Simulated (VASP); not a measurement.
# CaSi15C15 (a cell with a defect) in VASP: relaxation of the atoms with PBE

Aim: the relaxation of the atoms of CaSi15C15 (a cell with a defect) with PBE.

Everything below comes from runs of VASP 6.6.1. Logs are shortened: lines on timing, memory, paths and dates and some standing lists are left out, and cuts for length are marked.

### Step 1. The cell of the first run

The cell holds a defect, 31 atoms: a = 7.586 Å, b = 7.586 Å, c = 7.586 Å, α = 109.47°, β = 109.47°, γ = 109.47°.

### Step 2. Relaxation of the atoms, PBE, collinear spin

INCAR

```
ALGO     = Normal         # electronic algorithm
EDIFF    = 1E-7           # SCF threshold, eV
EDIFFG   = -0.03          # ionic threshold
ENCUT    = 520            # plane-wave cutoff, eV
GGA      = PE             # functional
GGA_COMPAT= False        
IBRION   = 2              # ionic algorithm
ISIF     = 2              # what is computed and relaxed
ISMEAR   = 0              # smearing method
ISPIN    = 2              # spin polarisation
LASPH    = True           # aspherical terms in the spheres
LCHARG   = False          # write CHGCAR
LORBIT   = 11             # projections on sites
LREAL    = Auto         
LWAVE    = False          # write WAVECAR
MAGMOM   = 0 0 0 0 0 0 0 0 0 0 0 0 0 0 0 0.05 0 0.01 0.03 0.01 0.05 0.31 0.03 0.04 0.06 0.01 0.01 0.01 0 0.01 0.01 # initial moments
NELECT   = 129.0        
NELM     = 200            # most SCF steps
NELMIN   = 4            
NSW      = 100            # ionic steps
NUPDOWN  = 1.0            # fixed moment
PREC     = Accurate       # precision mode
SIGMA    = 0.01           # smearing width, eV
```

KPOINTS

```
Automatic mesh
0
Gamma
  1 1 1
  0.25 0.25 0.25
```

POSCAR

```
CaSi15C15
1.0
   -4.3797050000      4.3797050000     -4.3797050000
    4.3797050000      4.3797050000      4.3797050000
    4.3797050000     -4.3797050000     -4.3797050000
Si Ca C
15 1 15
Direct
    0.0000000000      0.0000000000      0.7500000000
    0.0000000000      0.2500000000      0.5000000000
    0.0000000000      0.5000000000      0.2500000000
    0.0000000000      0.7500000000      0.0000000000
    0.2500000000      0.0000000000      0.5000000000
    0.2500000000      0.5000000000      0.0000000000
    0.2500000000      0.7500000000      0.7500000000
    0.5000000000      0.0000000000      0.2500000000
    0.5000000000      0.2500000000      0.0000000000
    0.5000000000      0.5000000000      0.7500000000
    0.5000000000      0.7500000000      0.5000000000
    0.7500000000      0.0000000000      0.0000000000
    0.7500000000      0.2500000000      0.7500000000
    0.7500000000      0.5000000000      0.5000000000
    0.7500000000      0.7500000000      0.2500000000
    0.2500000000      0.2500000000      0.2500000000
    0.0000000000      0.2500000000      0.7500000000
    0.0000000000      0.5000000000      0.5000000000
    0.0000000000      0.7500000000      0.2500000000
    0.2500000000      0.0000000000      0.7500000000
    0.2500000000      0.2500000000      0.5000000000
    0.2500000000      0.5000000000      0.2500000000
    0.2500000000      0.7500000000      0.0000000000
    0.5000000000      0.0000000000      0.5000000000
    0.5000000000      0.2500000000      0.2500000000
    0.5000000000      0.5000000000      0.0000000000
    0.5000000000      0.7500000000      0.7500000000
    0.7500000000      0.0000000000      0.2500000000
    0.7500000000      0.2500000000      0.0000000000
    0.7500000000      0.5000000000      0.7500000000
    0.7500000000      0.7500000000      0.5000000000
```

Potentials or basis: VASP PAW PBE potentials, release 64 (Si, Ca_sv, C).

Launch:

```bash
cat potpaw_PBE.64/Si/POTCAR potpaw_PBE.64/Ca_sv/POTCAR potpaw_PBE.64/C/POTCAR > POTCAR
mpirun -np 1 vasp_std > vasp.out
```

OUTCAR:

```text
EDIFF = 1E-7
   EDIFFG = -0.03
   ENCUT = 520
   GGA = PE
   IBRION = 2
   ISIF = 2
   ISMEAR = 0
   ISPIN = 2
   LASPH = True
   LORBIT = 11
   LREAL = Auto
   NELECT = 129.0
   NELM = 200
   NELMIN = 4
   NSW = 100
   NUPDOWN = 1.0
   PREC = Accurate

 ion  position               nearest neighbor table
   1  0.000  0.000  0.750-  17 1.90  20 1.90  31 1.90   9 3.10   6 3.10  14 3.10  11 3.10  13 3.10
                            16 3.10   5 3.10   2 3.10   7 3.10  15 3.10   4 3.10  12 3.10
   2  0.000  0.250  0.500-  17 1.90  18 1.90  21 1.90  28 1.90   7 3.10  10 3.10  15 3.10   8 3.10
                            16 3.10   5 3.10   6 3.10   1 3.10   3 3.10  12 3.10  13 3.10  14 3.10
   3  0.000  0.500  0.250-  18 1.90  19 1.90  22 1.90  29 1.90   5 3.10  11 3.10  12 3.10   9 3.10
                            16 3.10   2 3.10   6 3.10   7 3.10   4 3.10  13 3.10  14 3.10  15 3.10
   4  0.000  0.750  0.000-  19 1.90  23 1.90  30 1.90  16 3.10   8 3.10  13 3.10  10 3.10  15 3.10
                             3 3.10   5 3.10   6 3.10   7 3.10  14 3.10   1 3.10  12 3.10
   5  0.250  0.000  0.500-  19 1.90  20 1.90  21 1.90  24 1.90  10 3.10  13 3.10   3 3.10  15 3.10
                            16 3.10   7 3.10   8 3.10   9 3.10   1 3.10   4 3.10  11 3.10   2 3.10
   6  0.250  0.500  0.000-  17 1.90  22 1.90  23 1.90  26 1.90   8 3.10  15 3.10   1 3.10  13 3.10
                            16 3.10   7 3.10   3 3.10   9 3.10  10 3.10   2 3.10  11 3.10   4 3.10
   7  0.250  0.750  0.750-  18 1.90  20 1.90  23 1.90  27 1.90   9 3.10  12 3.10   2 3.10  14 3.10
                             4 3.10   5 3.10   6 3.10   8 3.10   1 3.10   3 3.10  10 3.10  11 3.10
   8  0.500  0.000  0.250-  23 1.90  24 1.90  25 1.90  28 1.90   2 3.10  14 3.10   6 3.10   4 3.10
                            16 3.10   9 3.10  11 3.10  12 3.10  13 3.10   7 3.10   5 3.10  15 3.10
   9  0.500  0.250  0.000-  20 1.90  25 1.90  26 1.90  29 1.90   3 3.10  15 3.10   7 3.10   1 3.10
[... 16 lines left out ...]
  18  0.000  0.500  0.500-   2 1.90   3 1.90   7 1.90  14 1.90
  19  0.000  0.750  0.250-   3 1.90   4 1.90   5 1.90  15 1.90
  20  0.250  0.000  0.750-   1 1.90   5 1.90   7 1.90   9 1.90
  21  0.250  0.250  0.500-   2 1.90   5 1.90  10 1.90  16 1.90
  22  0.250  0.500  0.250-   3 1.90   6 1.90  11 1.90  16 1.90
  23  0.250  0.750  0.000-   4 1.90   6 1.90   7 1.90   8 1.90
  24  0.500  0.000  0.500-   5 1.90   8 1.90  11 1.90  13 1.90
  25  0.500  0.250  0.250-   8 1.90   9 1.90  14 1.90  16 1.90
  26  0.500  0.500  0.000-   6 1.90   9 1.90  10 1.90  15 1.90
  27  0.500  0.750  0.750-   7 1.90  10 1.90  11 1.90  12 1.90
  28  0.750  0.000  0.250-   2 1.90   8 1.90  12 1.90  15 1.90
  29  0.750  0.250  0.000-   3 1.90   9 1.90  12 1.90  13 1.90
  30  0.750  0.500  0.750-   4 1.90  10 1.90  13 1.90  14 1.90
  31  0.750  0.750  0.500-   1 1.90  11 1.90  14 1.90  15 1.90

  LATTYP: Found a body centered cubic cell.
 ALAT       =     8.7594100000

  Lattice vectors:

 A1 = (  -4.3797050000,   4.3797050000,  -4.3797050000)
 A2 = (   4.3797050000,   4.3797050000,   4.3797050000)
 A3 = (   4.3797050000,  -4.3797050000,  -4.3797050000)

Analysis of symmetry for initial positions (statically):
=====================================================================
 Subroutine PRICEL returns:
 Original cell was already a primitive cell.

 Routine SETGRP: Setting up the symmetry group for a
 body centered cubic supercell.

 Subroutine GETGRP returns: Found  6 space group operations
 (whereof  6 operations were pure point group operations)
 out of a pool of 48 trial point group operations.

The static configuration has the point symmetry C_3v.

Analysis of symmetry for dynamics (positions and initial velocities):
=====================================================================
 Subroutine PRICEL returns:
 Original cell was already a primitive cell.

 Routine SETGRP: Setting up the symmetry group for a
 body centered cubic supercell.

 Subroutine GETGRP returns: Found  6 space group operations
 (whereof  6 operations were pure point group operations)
 out of a pool of 48 trial point group operations.

The dynamic configuration has the point symmetry C_3v.

Analysis of structural, dynamic, and magnetic symmetry:
=====================================================================
 Subroutine PRICEL returns:
 Original cell was already a primitive cell.

 Routine SETGRP: Setting up the symmetry group for a
 body centered cubic supercell.

 Subroutine GETGRP returns: Found  1 space group operations
 (whereof  1 operations were pure point group operations)
[... 144 lines left out ...]
   POTIM  = 0.5000    time-step for ionic-motion
   TEBEG  =    0.0;   TEEND  =   0.0 temperature during run
   PSTRESS=    0.0 pullay stress
   NELECT =     129.0000    total number of electrons
   NUPDOWN=       1.0000    fix difference up-down
   EMIN   =  10.00;   EMAX   =-10.00  energy-range for DOS
   EFERMI =   0.00;   METHOD = LEGACY
   ISMEAR =     0;   SIGMA  =   0.01  broadening in eV -4-tet -1-fermi 0-gaus
   EFERMI_NEDOS =   21; number of points for ismear=-14 and -15
   IALGO  =     38    algorithm
   IMIX   =      4    mixing-type and parameters
     AMIX     =   0.40;   BMIX     =  1.00
     AMIX_MAG =   1.60;   BMIX_MAG =  1.00
  volume/ion in A,a.u.               =      10.84        73.15
  Fermi-wavevector in a.u.,A,eV,Ry     =   1.189798  2.248392 19.260668  1.415619
  Thomas-Fermi vector in A             =   2.325897
   LORBIT       =     11    0 simple, 1 ext, 2 COOP (PROOUT), +10 PAW based schemes
   GGA     = PE    functional components
   LHFCALC =     F    Hartree Fock is set to
   AEXX    =    0.0000 exact exchange contribution
   IVDW    =     0    specifies the selected vdW correction
   LEPSILON=     F    determine dielectric tensor
   LRPA    =     F    only Hartree local field effects (RPA)
 conjugate gradient relaxation of ions
 spin polarized calculation
 Gauss-broadening in eV      SIGMA  =   0.01
  energy-cutoff  :      520.00
  volume of cell :      336.04
 maximum number of plane-waves:      9024
 NGX is ok and might be reduce to    56
   NGX = 29   NGY = 29   NGZ = 29

--------------------------------------- Ionic step        1  -------------------------------------------

 number of electron     128.9999991 magnetization       1.0000001

 Free energy of the ion-electron system (eV)
  ---------------------------------------------------
  ext. energy  EPLUGINS =         0.00000000
  ---------------------------------------------------
  free energy    TOTEN  =      -225.63334217 eV

  energy without entropy =     -225.62770028  energy(sigma->0) =     -225.63052122

------------------------ aborting loop because EDIFF is reached ----------------------------------------

  FORCE on cell =-STRESS in cart. coord.  units (eV):
  Direction    XX          YY          ZZ          XY          YZ          ZX
  --------------------------------------------------------------------------------------
  -------------------------------------------------------------------------------------
  Total        2.6909319      2.6921611      2.6905317     -2.1106428      2.1110142      2.1107876
  in kB       12.8297655     12.8356262     12.8278576    -10.0630759     10.0648467     10.0637663
  external PRESSURE =      12.8310831 kB  Pullay stress =       0.0000000 kB
[... 176 lines left out ...]
  FREE ENERGIE OF THE ION-ELECTRON SYSTEM (eV)
  ---------------------------------------------------
  free  energy   TOTEN  =      -229.5362754704 eV

  energy  without entropy=     -229.5306336082  energy(sigma->0) =     -229.53345454

[... ionic steps 4 to 12 ...]

--------------------------------------- Ionic step       13  -------------------------------------------

 number of electron     128.9999998 magnetization       1.0000000

------------------------ aborting loop because EDIFF is reached ----------------------------------------
[... 125 lines left out ...]
--------------------------------------- Ionic step       15  -------------------------------------------

 number of electron     128.9999997 magnetization       1.0000000

 Free energy of the ion-electron system (eV)
  ---------------------------------------------------
  ext. energy  EPLUGINS =         0.00000000
  ---------------------------------------------------
  free energy    TOTEN  =      -229.96305869 eV

  energy without entropy =     -229.95741737  energy(sigma->0) =     -229.96023803

 E-fermi :   8.1094     XC(G=0): -11.1749

 val. band max:        8.1093310798   @ k =   0.2500   0.2500   0.2500
 cond. band min:       8.1095331856   @ k =   0.2500   0.2500   0.2500
 fundamental gap:      0.0002021058
 Fermi energy:         7.9086139559

 spin component 1

 k-point     1 :       0.2500    0.2500    0.2500
  band No.  band energies     occupation
      1     -30.9570      1.00000
      2     -12.2296      1.00000
      3     -12.2286      1.00000
      4     -12.1295      1.00000
      5      -6.5358      1.00000
      6      -6.5354      1.00000
[... 68 lines left out ...]
     75      11.6014      0.00000
     76      11.7614      0.00000
 Fermi energy:         8.1094321327

 spin component 2

 k-point     1 :       0.2500    0.2500    0.2500
  band No.  band energies     occupation
      1     -30.9008      1.00000
      2     -12.1575      1.00000
      3     -12.1570      1.00000
      4     -12.0783      1.00000
      5      -6.5056      1.00000
      6      -6.5055      1.00000
[... 68 lines left out ...]
     75      11.6197      0.00000
     76      11.7921      0.00000
 [bands above 76 left out]

------------------------ aborting loop because EDIFF is reached ----------------------------------------

  FORCE on cell =-STRESS in cart. coord.  units (eV):
  Direction    XX          YY          ZZ          XY          YZ          ZX
  --------------------------------------------------------------------------------------
  -------------------------------------------------------------------------------------
  Total        2.1554926      2.1319973      2.1419623      2.7165391     -2.7492274     -2.7206097
  in kB       10.2769097     10.1648894     10.2124003     12.9518551    -13.1077057    -12.9712627
  external PRESSURE =      10.2180665 kB  Pullay stress =       0.0000000 kB
[... 46 lines left out ...]
  FREE ENERGIE OF THE ION-ELECTRON SYSTEM (eV)
  ---------------------------------------------------
  free  energy   TOTEN  =      -229.9630586929 eV

  energy  without entropy=     -229.9574173732  energy(sigma->0) =     -229.96023803

 reached required accuracy - stopping structural energy minimisation

 total charge

# of ion       s       p       d       tot
------------------------------------------
    1        0.728   0.928   0.000   1.656
    2        0.701   0.963   0.000   1.664
    3        0.701   0.963   0.000   1.664
    4        0.728   0.928   0.000   1.656
    5        0.701   0.963   0.000   1.664
    6        0.701   0.963   0.000   1.664
[... 23 lines left out ...]
   30        0.834   1.712   0.000   2.545
   31        0.834   1.712   0.000   2.545
--------------------------------------------------
tot         25.269  45.723   0.398  71.390

 magnetization (x)

# of ion       s       p       d       tot
------------------------------------------
    1        0.000   0.003   0.000   0.003
    2       -0.001  -0.001   0.000  -0.002
    3       -0.001  -0.001   0.000  -0.002
    4        0.000   0.003   0.000   0.003
    5       -0.001  -0.001   0.000  -0.002
    6       -0.001  -0.001   0.000  -0.002
[... 23 lines left out ...]
   30        0.000   0.004   0.000   0.005
   31        0.000   0.004   0.000   0.005
--------------------------------------------------
tot          0.021   0.479   0.062   0.563
```

Run time: 68 min. Hardware: 1 thread of Intel Xeon 8259CL, shared host; peak memory 0.61 GiB.

Results:

- Free energy: -229.9631 eV
- Energy gained by relaxing: 139.7 meV/atom
- Ionic steps: 15
- Largest force after relaxing: 0.025 eV/Å
- Net moment: 1.00 μB per cell
- Site moments: Si +0.00, -0.00 (each value once); Ca +0.07; C +0.01, +0.12 (each value once) μB
- Valence electrons inside the program's atomic spheres: Si 1.66, 1.68, 1.67 (each value once); Ca 8.36; C 2.52, 2.53, 2.56, 2.54 (each value once)

Forces on the atoms (eV/Å):
```
Si  -0.008 -0.006  0.008
Si   0.000  0.003  0.024
Si  -0.002 -0.020 -0.004
Si  -0.008 -0.008  0.005
Si  -0.025  0.003  0.000
Si  -0.020 -0.002 -0.004
Si  -0.002  0.005 -0.006
Si   0.004 -0.021  0.001
Si   0.004 -0.002  0.021
Si  -0.007  0.002  0.007
Si  -0.009 -0.010  0.004
Si  -0.006 -0.008  0.008
Si   0.005  0.005  0.004
Si  -0.002 -0.009  0.009
Si   0.005 -0.002 -0.006
Ca   0.001  0.000  0.005
C    0.004  0.004 -0.003
C    0.008  0.000  0.000
C    0.004  0.002 -0.003
C    0.003  0.004 -0.005
C    0.012 -0.001 -0.012
C    0.011  0.011 -0.001
C    0.003  0.004 -0.004
C    0.000  0.000 -0.010
C    0.000  0.010 -0.010
C    0.000  0.008  0.000
C    0.000  0.010 -0.009
C    0.003  0.003 -0.005
C    0.003  0.004 -0.004
C    0.009  0.009 -0.002
C    0.010  0.001 -0.010
```

The path:
```
step  energy change (eV)  largest force (eV/Å)  pressure (GPa)
   1              0.0000                8.0295            1.28
   2             -3.3535                2.2340            1.83
   3             -3.9029                1.1182            0.85
   4             -4.2407                0.5926            0.68
   5             -4.2433                0.5078            0.67
   6             -4.3055                0.2323            1.04
   7             -4.3062                0.2346            1.00
   8             -4.3187                0.1551            1.05
   9             -4.3190                0.1391            1.06
  10             -4.3242                0.1222            1.05
  11             -4.3242                0.1197            1.05
  12             -4.3283                0.0686            1.03
  13             -4.3289                0.0609            1.03
  14             -4.3295                0.0477            1.02
  15             -4.3297                0.0248            1.02
```

Final structure:
```
CELL_PARAMETERS angstrom
-4.37971 4.37971 -4.37971
4.37971 4.37971 4.37971
4.37971 -4.37971 -4.37971
ATOMIC_POSITIONS crystal
Si 0.99339 0.99339 0.72889
Si 0.00343 0.25275 0.50536
Si 0.00343 0.50536 0.25275
Si 0.99338 0.72888 0.99338
Si 0.25275 0.00344 0.50537
Si 0.25275 0.50536 0.00343
Si 0.25038 0.75004 0.75003
Si 0.50539 0.00347 0.25275
Si 0.50538 0.25275 0.00347
Si 0.49942 0.49942 0.75236
Si 0.49942 0.75236 0.49942
Si 0.72890 0.99340 0.99340
Si 0.75004 0.25038 0.75004
Si 0.75234 0.49938 0.49938
Si 0.75004 0.75004 0.25038
Ca 0.20166 0.20159 0.20163
C 0.99965 0.25139 0.75685
C 0.00492 0.50334 0.50334
C 0.99965 0.75686 0.25138
C 0.25138 0.99966 0.75687
C 0.25172 0.25172 0.53543
C 0.25171 0.53541 0.25171
C 0.25138 0.75687 0.99966
C 0.50333 0.00492 0.50333
C 0.53540 0.25172 0.25172
C 0.50333 0.50334 0.00492
C 0.49777 0.74697 0.74697
C 0.75686 0.99965 0.25138
C 0.75686 0.25138 0.99964
C 0.74696 0.49777 0.74696
C 0.74697 0.74696 0.49777
```

Caveat: the k points lie up to 1.01 Å⁻¹ apart, too coarse for converged energies, forces and pressures; the cell carries a net charge on a neutralising background, which shifts energy and pressure; the cell is charged against a uniform background, so pressure and absolute levels hang on convention; the total moment is fixed, so each spin has its own Fermi level and the state may be an excited one.
